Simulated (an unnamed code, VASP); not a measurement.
# Ni (Nickel) in two plane-wave programs, part 2 of 2

Wanted: the spread between two codes on one cell, functional and k mesh. The cell is taken from a series of runs on this material, whose earlier steps may have relaxed, scaled, displaced or heated it; both programs get it as it stands.

VASP 6.6.1 and the unnamed code.

So far. Step 3 (VASP: single point, PBE, spin-orbit coupling, pair 1): The run ends at a pressure of -0.38 GPa.

**5. The unnamed code: single point, PBE, spin-orbit coupling, pair 2**

Level of this step: the unnamed code beside VASP: Kohn-Sham DFT, plane waves, PBE, spin-orbit coupling (unnamed code).

With cell and atoms fixed, the geometry can't cause a difference; cores, projectors, grids and the points listed under the comparison can.

The cell is taken from a series of runs on this material, whose earlier steps may have relaxed, scaled, displaced or heated it; both programs get it as it stands.

The input, input.yaml:

```yaml
crystal:
  lattice:
    - [0.0, 1.761935, 1.761935]
    - [1.761935, 0.0, 1.761935]
    - [1.761935, 1.761935, 0.0]
  atoms:
    - { symbol: Ni, position: [0.0, 0.0, 0.0], spin: 1.0, spin_axis: [0.57735027, 0.57735027, 0.57735027] }
kpoints:
  mp_grid: { grid: [10, 10, 10] }
  band_path:
    path:
      - [0.0, 0.0, 0.0]
      - [0.5, 0.0, 0.5]
      - [0.625, 0.25, 0.625]
      - [0.375, 0.375, 0.75]
      - [0.0, 0.0, 0.0]
      - [0.5, 0.5, 0.5]
    npoints: 15
scf:
  occupations: { method: fermi_dirac, width: 0.05 }
  n_extra_bands: 10
  max_iter: 120
hamiltonian:
  xc: pbe
  pseudopotentials: { kind: nc_fr }
magnetization:
  noncollinear: true
  spin_orbit: true
basis:
  ecutwfc: 1070.0
output:
  write_bands: true
  eigenvalues: true
checkpoint:
  write: ck
```

Launch:

```console
> dft run input.yaml --threads 2 --pin off --max-ram 5120MiB --backend cpu --events-out ev --progress --plain --runs-dir out
```

Numbers of over 12 decimals in the logs are rounded to 6 here.

The log of the run:

```text
[...]
Crystal: 1 atoms, lattice volume = 10.940 Å³
Basis set: ecut = 1070 eV, 893 PW (Γ)
Bands: 28, of which v1, the nominal top of the filled ones, is band 18 counted from 1 (17 counted from 0)
Symmetry: 6 space group operations + 6 with time reversal
[...]
k-points: 116 of 1000 (time reversal used)
[...]
k-point 0: bands = [... 14 lower, 16.8040, 16.8708, 17.1572, 17.1592, 17.8638, 17.8638, 41.8138, 41.9906, ... 6 higher]
  k-point 1: bands = [... 14 lower, 16.8678, 16.9222, 17.1264, 17.1405, 17.8279, 17.8365, 40.1952, 40.1966, ... 6 higher]
  k-point 2: bands = [... 14 lower, 16.9676, 17.0355, 17.1169, 17.1503, 17.8519, 17.8812, 35.2391, 35.3599, ... 6 higher]
  k-point 115: bands = [... 14 lower, 17.7222, 17.8181, 18.0324, 18.1107, 18.6423, 18.7245, 24.0027, 24.4939, ... 6 higher]
[key lines of the parts left out:]
SCF converged after 13 iterations
Magnetization: |M| = 0.7237 μB,  M = (+0.4178, +0.4178, +0.4178) μB
Free energy (F): -4565.089489 eV
Fermi energy:    18.504603 eV
```

Run time: 24 s. Hardware: 2 threads of Arm Neoverse V2, shared host; peak memory 0.42 GiB.

**6. VASP: single point, PBE, spin-orbit coupling, pair 2**

The same cell, functional, mesh and smearing now go to VASP, with its own data sets.

The input, INCAR:

```
SYSTEM = Ni
PREC = Accurate
ENCUT = 520
EDIFF = 1E-06
NELM = 200
ISMEAR = -1
SIGMA = 0.05
LREAL = .FALSE.
ALGO = Normal
GGA = PE
LNONCOLLINEAR = .TRUE.
MAGMOM = 0.43 0.43 0.43
NBANDS = 22
GGA_COMPAT = .FALSE.
LASPH = .TRUE.
LSORBIT = .TRUE.
LORBMOM = .TRUE.
ISYM = -1
LMAXMIX = 4
LORBIT = 11
LWAVE = .FALSE.
LCHARG = .FALSE.
ISIF = 2
```

The input, POSCAR:

```
Ni
1.0
    0.0000000000      1.7619350000      1.7619350000
    1.7619350000      0.0000000000      1.7619350000
    1.7619350000      1.7619350000      0.0000000000
Ni
1
Direct
    0.0000000000      0.0000000000      0.0000000000
```

The input, KPOINTS:

```
Automatic mesh
0
Gamma
10 10 10
0 0 0
```

The projector-augmented-wave data sets are Ni (PBE family, release 64).

Launch:

```console
> mpirun -np 1 vasp_ncl
```

The log of the run:

```text
[... set-up lines as in an earlier step ...]
 entering main loop
       N       E                     dE             d eps       ncg     rms          rms(c)
DAV:   1     0.489065340087E+02    0.48907E+02   -0.43413E+03 48144   0.129E+03
DAV:   2    -0.336596509695E+01   -0.52272E+02   -0.47793E+02 46040   0.230E+02
DAV:   3    -0.647613004092E+01   -0.31102E+01   -0.29867E+01 49802   0.626E+01
DAV:   4    -0.651812767272E+01   -0.41998E-01   -0.41959E-01 50434   0.684E+00
[...]
DAV:  26    -0.548892548494E+01    0.14048E-06   -0.16127E-05 45450   0.437E-02    0.262E-03
DAV:  27    -0.548892504513E+01    0.43981E-06   -0.13944E-05 45594   0.404E-02    0.185E-03
DAV:  28    -0.548892476154E+01    0.28359E-06   -0.88180E-06 45608   0.319E-02
   1 F= -.54889248E+01 E0= -.54821720E+01  d E =-.135055E-01  mag=     0.4087     0.4089     0.4090
```

Hardware: 1 MPI rank of AMD EPYC 9R45 (Zen 5), shared host.

OUTCAR, selected parts (step 6):

```text
  Total       -0.0257051     -0.0256957     -0.0256982     -0.0002532     -0.0002584     -0.0002578
  in kB       -3.7646996     -3.7633231     -3.7636868     -0.0370775     -0.0378441     -0.0377495
  external PRESSURE =      -3.7639031 kB  Pullay stress =       0.0000000 kB

 POSITION                                       TOTAL-FORCE (eV/Angst)
 -----------------------------------------------------------------------------------
      0.00000      0.00000      0.00000        -0.000046     -0.000020     -0.000029
 -----------------------------------------------------------------------------------
    total drift:                               -0.000046     -0.000020     -0.000029

  FREE ENERGIE OF THE ION-ELECTRON SYSTEM (eV)
  ---------------------------------------------------
  free  energy   TOTEN  =        -5.4889247615 eV

  energy  without entropy=       -5.4754192724  energy(sigma->0) =       -5.48217202

 magnetization (x)
# of ion       s       p       d       tot
------------------------------------------
    1       -0.002  -0.013   0.430   0.415

 magnetization (y)
# of ion       s       p       d       tot
------------------------------------------
    1       -0.002  -0.013   0.430   0.415

 magnetization (z)
# of ion       s       p       d       tot
------------------------------------------
    1       -0.002  -0.013   0.430   0.415

[... 2 parts as in an earlier step ...]

[... 1 further part left out ...]
[key lines of the parts left out:]
E-fermi :   9.3108
```

The run ends at a pressure of -0.38 GPa.

**7. Differences**

What differs besides the data sets and the points named for the pairs above, as far as they apply: the data sets hold 18 valence electrons in the unnamed code (on norm-conserving files, of PseudoDojo where its log says so) and 10 in VASP. Total energies have different zeros and are not compared.

Compared:

| quantity | unnamed code | VASP | difference |
| --- | --- | --- | --- |
| moment on Ni1, size (μB) | 0.74 | 0.72 | +0.02 |

**8. Results**

- difference in moment on Ni1, size (single point, PBE, spin-orbit coupling, pair 1): 0.018 μB
- difference in moment on Ni1, size (single point, PBE, spin-orbit coupling, pair 2): 0.019 μB

**Reading.** The difference in moment on Ni1, size is 0.018 μB (single point, PBE, spin-orbit coupling, pair 1). The data sets hold unlike numbers of valence electrons (18 in the unnamed code and 10 in VASP), so part of the differences may come from the potentials. Pairs 1 and 2 hold one cell, so they aren't independent. How closely two codes agree says nothing of how well the functional describes the real material.

[Lines on the potential files, build, host, timing and source positions are cut from VASP's logs without a mark.]

[Logs are printed without paths, hosts, clocks, repeated set-up lines and the standing remarks that a program may print on its own settings, such as how far it seeks lower states.]

[Hosts, paths, dates, database ids (printed as entryN), source tags and the programs' standing remarks are cut or masked in the printed files.]

[VASP runs that did not converge can be left out without a line of their own.]
